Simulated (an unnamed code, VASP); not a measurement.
# Ta12H4CN12O in two plane-wave programs, part 2 of 2

One calculation is typed for both programs; each brings its own data sets and cutoff. How far apart do they land? The structure shown is the end of the VASP relaxation below.

VASP 6.6.1 and the unnamed code.

So far: Set-up; VASP: relaxation, PBE.

## Step 3: unnamed code: single point, PBE

Level of this step: the unnamed code beside VASP: Kohn-Sham DFT, plane waves, PBE (unnamed code).

The unnamed code runs on its default PAW (the set named soft_2) files.

The same cell, functional, mesh and smearing now go to the unnamed code, which takes its cutoff from its data sets.

Contents of input.yaml:

```yaml
crystal:
  lattice:
    - [6.1631427, 0.0, 0.0]
    - [-3.08157135, 5.33743815, 0.0]
    - [0.0, 0.0, 26.98043118]
  atoms:
    - { symbol: Ta, position: [0.16666667, 0.33333333, 0.31318995] }
    - { symbol: Ta, position: [0.16666667, 0.83333333, 0.31318995] }
    - { symbol: Ta, position: [0.66666667, 0.33333333, 0.31318995] }
    - { symbol: Ta, position: [0.66666667, 0.83333333, 0.31318995] }
    - { symbol: Ta, position: [0.5, 0.5, 0.40644615] }
    - { symbol: Ta, position: [0.5, 0.0, 0.40644615] }
    - { symbol: Ta, position: [0.0, 0.5, 0.40644615] }
    - { symbol: Ta, position: [0.0, 0.0, 0.40644615] }
    - { symbol: Ta, position: [0.83606645, 0.66899272, 0.51282034] }
    - { symbol: Ta, position: [0.83602843, 0.17152969, 0.51117481] }
    - { symbol: Ta, position: [0.33490384, 0.66876463, 0.49476109] }
    - { symbol: Ta, position: [0.33796044, 0.17170415, 0.50891683] }
    - { symbol: "N", position: [0.33333333, 0.16666667, 0.35981805] }
    - { symbol: "N", position: [0.33333333, 0.66666667, 0.35981805] }
    - { symbol: "N", position: [0.83333333, 0.16666667, 0.35981805] }
    - { symbol: "N", position: [0.83333333, 0.66666667, 0.35981805] }
    - { symbol: "N", position: [0.67043271, 0.33678293, 0.4561642] }
    - { symbol: "N", position: [0.68715471, 0.84162059, 0.45496551] }
    - { symbol: "N", position: [0.15487899, 0.31505672, 0.45500809] }
    - { symbol: "N", position: [0.15248223, 0.83886746, 0.4550814] }
    - { symbol: "N", position: [0.00246675, 0.50178991, 0.5419289] }
    - { symbol: "N", position: [0.00281952, 0.00325081, 0.54374035] }
    - { symbol: "N", position: [0.50009255, 0.5012384, 0.54095085] }
    - { symbol: "N", position: [0.5000317, 0.00036443, 0.54000957] }
    - { symbol: C, position: [0.66311931, 0.84831545, 0.6532633] }
    - { symbol: O, position: [0.55412415, 0.7881967, 0.70155802] }
    - { symbol: H, position: [0.75723152, 0.05139044, 0.64541596] }
    - { symbol: H, position: [0.50847616, 0.75094137, 0.62681729] }
    - { symbol: H, position: [0.79890929, 0.78333516, 0.64732394] }
    - { symbol: H, position: [0.68704343, 0.87216217, 0.72585761] }
hamiltonian:
  xc: pbe
  pseudopotentials: { kind: paw }
kpoints:
  mp_grid: { grid: [3, 3, 1] }
scf:
  occupations: { method: gaussian, width: 0.05 }
  n_extra_bands: 11
efield:
  axis: 3
  dipole_correction: true
  ramp_width: 0.04
output:
  forces: true
  eigenvalues: true
```

The run is started by

```sh
$ dft run input.yaml --threads 8 --pin off --max-ram 18432MiB --backend cpu --events-out ev --progress --plain --runs-dir out
```

Numbers of over 12 decimals in the logs are rounded to 6 here.

The log of the run:

```text
scf.n_extra_bands = 11 over 115 filled bands (N_el = 230.0): the run solves 126 bands
Engine: dft, aarch64-unknown-linux-gnu
Pseudopotentials: kind: paw
Pseudopotential: Ta, paw, valence charge 13, recommended cutoff 420 eV (normal), Ta.paw
Pseudopotential: N, paw, valence charge 5, recommended cutoff 420 eV (normal), N.paw
Pseudopotential: C, paw, valence charge 4, recommended cutoff 420 eV (normal), C.paw
Pseudopotential: O, paw, valence charge 6, recommended cutoff 420 eV (normal), O.paw
Pseudopotential: H, paw, valence charge 1, recommended cutoff 420 eV (normal), H.paw
Functional definition: PBE
  parameter kappa = 0.804
  parameter beta = 0.066725
  exchange = pbe_x(kappa = kappa, mu = beta*pi^2/3)
  correlation = pbe_c(beta = beta)
Crystal: 30 atoms, lattice volume = 887.532 Å³
Basis set: ecut = 420 eV, 17353 PW (Γ), exchange–correlation on 90×90×384 points (8 copies of the dense FFT grid, shifted against one another)
Bands: 126, of which v1, the nominal top of the filled ones, is band 115 counted from 1 (114 counted from 0)
Symmetry: 1 space group operations
Space group: P1 (ITA 1), of the structure as read, at distance tolerance 9.6e-5 Å
k-points: 5 of 9 (time reversal used)
Non-local potential: Ta, projectors of the file, l = 0: 3, l = 1: 2, l = 2: 2, l = 3: 1
Non-local potential: N, projectors of the file, l = 0: 2, l = 1: 2, l = 2: 1
Non-local potential: C, projectors of the file, l = 0: 2, l = 1: 2, l = 2: 1
Non-local potential: O, projectors of the file, l = 0: 2, l = 1: 2, l = 2: 1
Non-local potential: H, projectors of the file, l = 0: 2, l = 1: 1
PAW form: soft (Blöchl's): semilocal exchange-correlation on the pseudo side does not see the compensation charge
PAW one-centre angular grid: Ta, 590 points (default); XC on 64 Gauss nodes
PAW one-centre angular grid: N, 110 points (default); XC on 64 Gauss nodes
PAW one-centre angular grid: C, 110 points (default); XC on 64 Gauss nodes
PAW one-centre angular grid: O, 110 points (default); XC on 64 Gauss nodes
PAW one-centre angular grid: H, 110 points (default); XC on 64 Gauss nodes
Initial density: superposition of atomic densities (neutral atoms: chi_scale 0, normalization atom), corrected by the library's trained network
Initial wavefunctions: pseudopotential atomic-orbital guess
Functional: x = pbe(κ = 0.804, μ = 0.219515), c = pbe(β = 0.066725)
SCF iter   1: F=—  HF=-124689.879975 eV  |F-HF|=—  |Δ(HF+E_count)|=         —  Δρ=9.33e-3  dr2=5.94e0  ethr=1.77e-3  p=0.287 e·Å  D=5.86e-2 V/Å  ΔV_dip=-1.58 eV  dr2_dipole=2.11e0  V_vac-E_F(+/−)=3.94/5.52 eV  ⟨swp⟩=8.2  Hψ=3190  notcnv=0
efield: sawtooth ramp at fractional position 0.9995 (placed from the atoms, in the widest stretch of the axis that holds none; the zero of the levels goes with the place), width 0.0400; the density the first Hamiltonian is built on has a dipole p = 0.287 e·Å; the dipole correction subtracts the counter field D = 5.86e-2 V/Å, which shifts the + side's vacuum level by -1.58 eV against the − side's; the planar-averaged density in the ramp window peaks in size at 3.5e-5 e/Å³
preconditioner: auto → LDOS  [insulator: Δε(μ)=0.086 eV  Ē_g=8.230 eV  σ=0.050 eV  W_gap=0.77  n_scr=150 (ndim 8)  ℏωp=14.4 eV  f_vac=0.588  D(μ)=14.06/eV (n_scr^D=80)  ε∞_Penn≈4.1  β→1.0]
SCF iter   2: F=—  HF=-124689.845380 eV  |F-HF|=—  |Δ(HF+E_count)|=   3.46e-2  Δρ=4.26e-2  dr2=5.91e1  ethr=1.77e-3  p=-0.160 e·Å  D=-3.27e-2 V/Å  ΔV_dip=0.88 eV  dr2_dipole=2.62e1  V_vac-E_F(+/−)=5.98/5.10 eV  ⟨swp⟩=3.0  Hψ=1165  notcnv=0  defer=18  recentre
SCF iter   3: F=—  HF=-124689.701618 eV  |F-HF|=—  |Δ(HF+E_count)|=   1.44e-1  Δρ=6.67e-3  dr2=2.68e0  ethr=1.77e-3  p=0.242 e·Å  D=4.92e-2 V/Å  ΔV_dip=-1.33 eV  dr2_dipole=1.01e0  V_vac-E_F(+/−)=4.06/5.38 eV  ⟨swp⟩=2.0  Hψ=1142  notcnv=0
SCF iter   4: F=—  HF=-124689.569112 eV  |F-HF|=—  |Δ(HF+E_count)|=   1.33e-1  Δρ=3.56e-3  dr2=4.94e-1  ethr=1.17e-3  p=0.185 e·Å  D=3.77e-2 V/Å  ΔV_dip=-1.02 eV  dr2_dipole=2.04e-1  V_vac-E_F(+/−)=4.23/5.24 eV  ⟨swp⟩=1.0  Hψ=770  notcnv=0  defer=4
SCF iter   5: F=—  HF=-124689.523533 eV  |F-HF|=—  |Δ(HF+E_count)|=   4.56e-2  Δρ=1.75e-3  dr2=1.09e-1  ethr=2.15e-4  p=0.133 e·Å  D=2.70e-2 V/Å  ΔV_dip=-0.73 eV  dr2_dipole=2.57e-2  V_vac-E_F(+/−)=4.44/5.17 eV  ⟨swp⟩=2.4  Hψ=790  notcnv=0  defer=16
SCF iter   6: F=—  HF=-124689.507657 eV  |F-HF|=—  |Δ(HF+E_count)|=   1.59e-2  Δρ=1.78e-3  dr2=8.25e-2  ethr=4.76e-5  p=0.091 e·Å  D=1.85e-2 V/Å  ΔV_dip=-0.50 eV  dr2_dipole=3.14e-2  V_vac-E_F(+/−)=4.69/5.19 eV  ⟨swp⟩=2.0  Hψ=998  notcnv=0  defer=16
SCF iter   7: F=—  HF=-124689.497737 eV  |F-HF|=—  |Δ(HF+E_count)|=   9.92e-3  Δρ=1.18e-3  dr2=5.44e-2  ethr=3.59e-5  p=0.077 e·Å  D=1.57e-2 V/Å  ΔV_dip=-0.42 eV  dr2_dipole=2.63e-2  V_vac-E_F(+/−)=4.77/5.19 eV  ⟨swp⟩=2.0  Hψ=909  notcnv=0  defer=16
SCF iter   8: F=—  HF=-124689.492199 eV  |F-HF|=—  |Δ(HF+E_count)|=   5.54e-3  Δρ=1.15e-3  dr2=4.19e-2  ethr=2.37e-5  p=0.057 e·Å  D=1.16e-2 V/Å  ΔV_dip=-0.31 eV  dr2_dipole=1.81e-2  V_vac-E_F(+/−)=4.88/5.19 eV  ⟨swp⟩=1.2  Hψ=709  notcnv=0  defer=16
SCF iter   9: F=—  HF=-124689.489132 eV  |F-HF|=—  |Δ(HF+E_count)|=   3.07e-3  Δρ=1.03e-3  dr2=3.48e-2  ethr=1.82e-5  p=0.049 e·Å  D=9.97e-3 V/Å  ΔV_dip=-0.27 eV  dr2_dipole=1.53e-2  V_vac-E_F(+/−)=4.93/5.19 eV  ⟨swp⟩=1.0  Hψ=674  notcnv=0  defer=16
SCF iter  10: F=—  HF=-124689.481306 eV  |F-HF|=—  |Δ(HF+E_count)|=   7.83e-3  Δρ=7.11e-4  dr2=1.69e-2  ethr=1.51e-5  p=0.018 e·Å  D=3.73e-3 V/Å  ΔV_dip=-0.10 eV  dr2_dipole=5.33e-3  V_vac-E_F(+/−)=5.09/5.19 eV  ⟨swp⟩=2.0  Hψ=912  notcnv=0  defer=16
SCF iter  11: F=—  HF=-124689.474090 eV  |F-HF|=—  |Δ(HF+E_count)|=   7.22e-3  Δρ=3.48e-4  dr2=3.59e-3  ethr=7.34e-6  p=-0.030 e·Å  D=-6.13e-3 V/Å  ΔV_dip=0.17 eV  dr2_dipole=4.06e-4  V_vac-E_F(+/−)=5.35/5.19 eV  ⟨swp⟩=3.0  Hψ=1122  notcnv=0  defer=16
SCF iter  12: F=—  HF=-124689.472641 eV  |F-HF|=—  |Δ(HF+E_count)|=   1.45e-3  Δρ=5.90e-5  dr2=9.55e-5  ethr=1.56e-6  p=-0.065 e·Å  D=-1.32e-2 V/Å  ΔV_dip=0.36 eV  dr2_dipole=7.98e-6  V_vac-E_F(+/−)=5.55/5.19 eV  ⟨swp⟩=3.0  Hψ=1040  notcnv=0  defer=16
SCF iter  13: F=—  HF=-124689.473425 eV  |F-HF|=—  |Δ(HF+E_count)|=   7.84e-4  Δρ=3.05e-5  dr2=1.23e-5  ethr=4.15e-8  p=-0.064 e·Å  D=-1.31e-2 V/Å  ΔV_dip=0.35 eV  dr2_dipole=1.91e-7  V_vac-E_F(+/−)=5.54/5.19 eV  ⟨swp⟩=2.2  Hψ=1111  notcnv=0  defer=16
SCF iter  14: F=—  HF=-124689.473428 eV  |F-HF|=—  |Δ(HF+E_count)|=   3.29e-6  Δρ=1.87e-5  dr2=5.94e-6  ethr=5.35e-9  p=-0.064 e·Å  D=-1.31e-2 V/Å  ΔV_dip=0.35 eV  dr2_dipole=1.33e-7  V_vac-E_F(+/−)=5.54/5.19 eV  ⟨swp⟩=3.0  Hψ=1144  notcnv=0  defer=16
SCF iter  15: F=—  HF=-124689.473428 eV  |F-HF|=—  |Δ(HF+E_count)|=   2.19e-7  Δρ=6.48e-6  dr2=6.25e-7  ethr=2.58e-9  p=-0.064 e·Å  D=-1.31e-2 V/Å  ΔV_dip=0.35 eV  dr2_dipole=3.28e-9  V_vac-E_F(+/−)=5.54/5.19 eV  ⟨swp⟩=3.0  Hψ=970  notcnv=0  defer=16
SCF iter  16: F=—  HF=-124689.473428 eV  |F-HF|=—  |Δ(HF+E_count)|=   1.83e-7  Δρ=3.43e-6  dr2=1.81e-7  ethr=2.72e-10  p=-0.064 e·Å  D=-1.31e-2 V/Å  ΔV_dip=0.35 eV  dr2_dipole=9.40e-10  V_vac-E_F(+/−)=5.54/5.19 eV  ⟨swp⟩=3.0  Hψ=989  notcnv=0  defer=16
SCF iter  17: F=-124689.473428 eV  HF=-124689.473428 eV  |F-HF|=5.97e-9  |Δ(HF+E_count)|=   7.05e-8  Δρ=1.75e-6  dr2=5.96e-8  ethr=4.35e-11  p=-0.064 e·Å  D=-1.31e-2 V/Å  ΔV_dip=0.35 eV  dr2_dipole=1.85e-9  V_vac-E_F(+/−)=5.54/5.19 eV  ⟨swp⟩=15.2  Hψ=2917  notcnv=0
SCF 1 converged in 17 iterations: F = -124689.473428 eV  dr2 = 5.96e-8
  greatest PAW one-centre occupation: 0.999 electrons in one spin orbital (limit 2), on the Ta atom at site 8 (counted from 0), in its partial waves of l = 0
SCF converged after 17 iterations
Free energy (F): -124689.473428 eV
Harris-Foulkes:  -124689.473428 eV  (|F-HF|=5.97e-9)
Internal energy: -124689.440070 eV  (E = F + TS)
E sigma→0 (E₀):  -124689.456749 eV
Entropy (-TS):   -0.033359 eV (-1.112 meV/atom)
Fermi energy:    2.536559 eV
Dipole field:    D = -0.013106 V/Å  (p = -0.064284 e·Å, saw-weighted, corrected)
Work function:   Φ+ = 5.5422 eV   Φ− = 5.1885 eV
Levels:          The Fermi level and band energies are counted from a zero that moves with the ramp; work functions are not
--- Per-component energies (eV) ---
  E_band       = -4585.269467
  E_kinetic    = 6294.113723
  E_local      = -300007.382161  (includes V_loc(G=0)·N_el)
  E_nonlocal   = 802.370780
  E_hartree    = 146766.816671
  E_xc         = -3502.536722
  E_vxc        = -3568.074908  (∫ρ·V_xc dr)
  E_paw        = -102548.159204  (= ΣΔE_a)
  E_vpaw       = -1633.168505  (= ΣTr[D̂ρ^β])
  E_aug_tail   = -0.000047  (compensation charges beyond the density's cutoff)
  E_efield     = 0.000421  (sawtooth field / dipole correction)
  E_vefield    = -6.755418  (∫n·V_field dr)
  E_ewald      = 127505.336470
  E_smearing   = -0.033359  (= −TS)
  E_closure    = 0.000000  (closes the sum)
  Σ components = -124689.473428   (vs F -124689.473428, Δ=0.00e0)
--- Forces (eV/Å), atoms counted from 1 ---
  atom   1  Ta     0.04155494     0.08607653     0.61043636
  atom   2  Ta     0.10448742     0.03023894     0.63078643
  atom   3  Ta     0.06436320     0.11587210     0.50234007
  atom   4  Ta    -0.06127237     0.00564097     0.62648149
  atom   5  Ta    -0.74121442     0.15457333     0.36188320
  atom   6  Ta    -0.12705389    -0.74651699     0.41435757
  atom   7  Ta     0.68940401     0.27330535     0.34051233
  atom   8  Ta     0.06616591     0.08543056     0.22987509
  atom   9  Ta     0.00952669    -0.00006780     0.04714327
  atom  10  Ta    -0.01049026     0.02905960     0.03721805
  atom  11  Ta     0.00100648     0.00399922    -0.00936426
  atom  12  Ta     0.02200640     0.01658019     0.04804128
  atom  13  N      0.13848859     0.07023769    -0.83774405
  atom  14  N      0.04316290     0.06245010    -1.17024542
  atom  15  N     -0.20799591     0.07524809    -0.79245566
  atom  16  N     -0.03087873    -0.26787396    -0.75269790
  atom  17  N     -0.00242299    -0.00549412    -0.01198025
  atom  18  N     -0.00780250     0.00478767    -0.00374935
  atom  19  N      0.00689800     0.00794954    -0.00594059
  atom  20  N      0.01175261     0.00119547    -0.01526799
  atom  21  N     -0.05968974    -0.02252832    -0.09749112
  atom  22  N     -0.01388204    -0.01686066    -0.10609467
  atom  23  N      0.04856530    -0.01505973    -0.10914407
  atom  24  N      0.00567088     0.04663930    -0.09395815
  atom  25  C     -0.01836704    -0.01678419     0.07343044
  atom  26  O      0.07430931     0.05879514     0.05127102
  atom  27  H      0.00088939    -0.05495094     0.04260854
  atom  28  H      0.05310245     0.04399681     0.06549860
  atom  29  H     -0.05083549     0.01603961     0.04329357
  atom  30  H     -0.04941586    -0.04195791    -0.11912792
  max |Σ_I F_I| component: 8.41e-5 eV/Å
--- Band table (eV; the first three rows and the last of 5) ---
  k-point 0: bands = [... 111 lower, 2.2241, 2.2737, 2.5140, 2.5189, 2.5206, 2.9367, 3.1760, 3.2310, ... 7 higher]
  k-point 1: bands = [... 111 lower, 2.1320, 2.2492, 2.3085, 2.5305, 2.6532, 2.8768, 3.1942, 3.2413, ... 7 higher]
  k-point 2: bands = [... 111 lower, 2.0993, 2.2413, 2.3342, 2.4882, 2.6019, 2.9813, 3.1689, 3.2648, ... 7 higher]
  k-point 4: bands = [... 111 lower, 2.1227, 2.2410, 2.3247, 2.5109, 2.6324, 2.9214, 3.1802, 3.2436, ... 7 higher]
```

Elapsed: 28 s, on 8 threads of Arm Neoverse N1, shared host; peak memory 2.7 GiB; 3.5 min of CPU time.

## Step 4: Side by side

Known differences besides the potentials themselves: the data sets hold 230 valence electrons in the unnamed code (default PAW (the set named soft_2) files) and 206 in VASP; the cutoff is 420 eV in the unnamed code and 400 eV in VASP (PREC = Normal, projectors in real space); VASP leaves aspherical gradient terms in its spheres out (LASPH is not set), the unnamed code keeps them. Total energies have different zeros and are not compared.

Forces on 10 of the 30 atoms, those with the largest forces and the largest differences (eV/Å; atoms numbered as in POSCAR):

```
atom         unnamed x, y, z            VASP x, y, z
 Ta5    -0.741, 0.155, 0.362    -0.734, 0.158, 0.363
 Ta6   -0.127, -0.747, 0.414   -0.124, -0.743, 0.418
 Ta7     0.689, 0.273, 0.341     0.683, 0.272, 0.340
 N13    0.138, 0.070, -0.838    0.138, 0.070, -0.859
 N14    0.043, 0.062, -1.170    0.043, 0.062, -1.194
 N15   -0.208, 0.075, -0.792   -0.207, 0.076, -0.815
 N16  -0.031, -0.268, -0.753  -0.030, -0.267, -0.776
 N21  -0.060, -0.023, -0.097   -0.003, 0.003, -0.002
 O26     0.074, 0.059, 0.051   -0.013, -0.011, 0.009
 H30  -0.049, -0.042, -0.119     0.025, 0.021, 0.018
```

The forces differ by 36 meV/Å r.m.s., which is 13.1 % of the r.m.s. force of 0.28 eV/Å (both taken over all components, held atoms included).

## Step 5: Outcome

* r.m.s. force difference (single point, PBE): 13 % of the r.m.s. force

The r.m.s. force difference is 13 % of the r.m.s. force (single point, PBE), beyond the 3 % picked in this series as the mark of a large difference. What causes the difference of the single point, PBE pair stays open here. 2 further runs of this series are not shown here. Such differences can come from data sets, numerical settings and the points named under the comparisons, not from the functional's error against experiment.

[Lines on the potential files, build, host, timing and source positions are cut from VASP's logs without a mark.]

[Logs are printed without paths, hosts, clocks, repeated set-up lines and the standing remarks that a program may print on its own settings, such as how far it seeks lower states.]

[Hosts, paths, dates, database ids (printed as entryN), source tags and the programs' standing remarks are cut or masked in the printed files.]
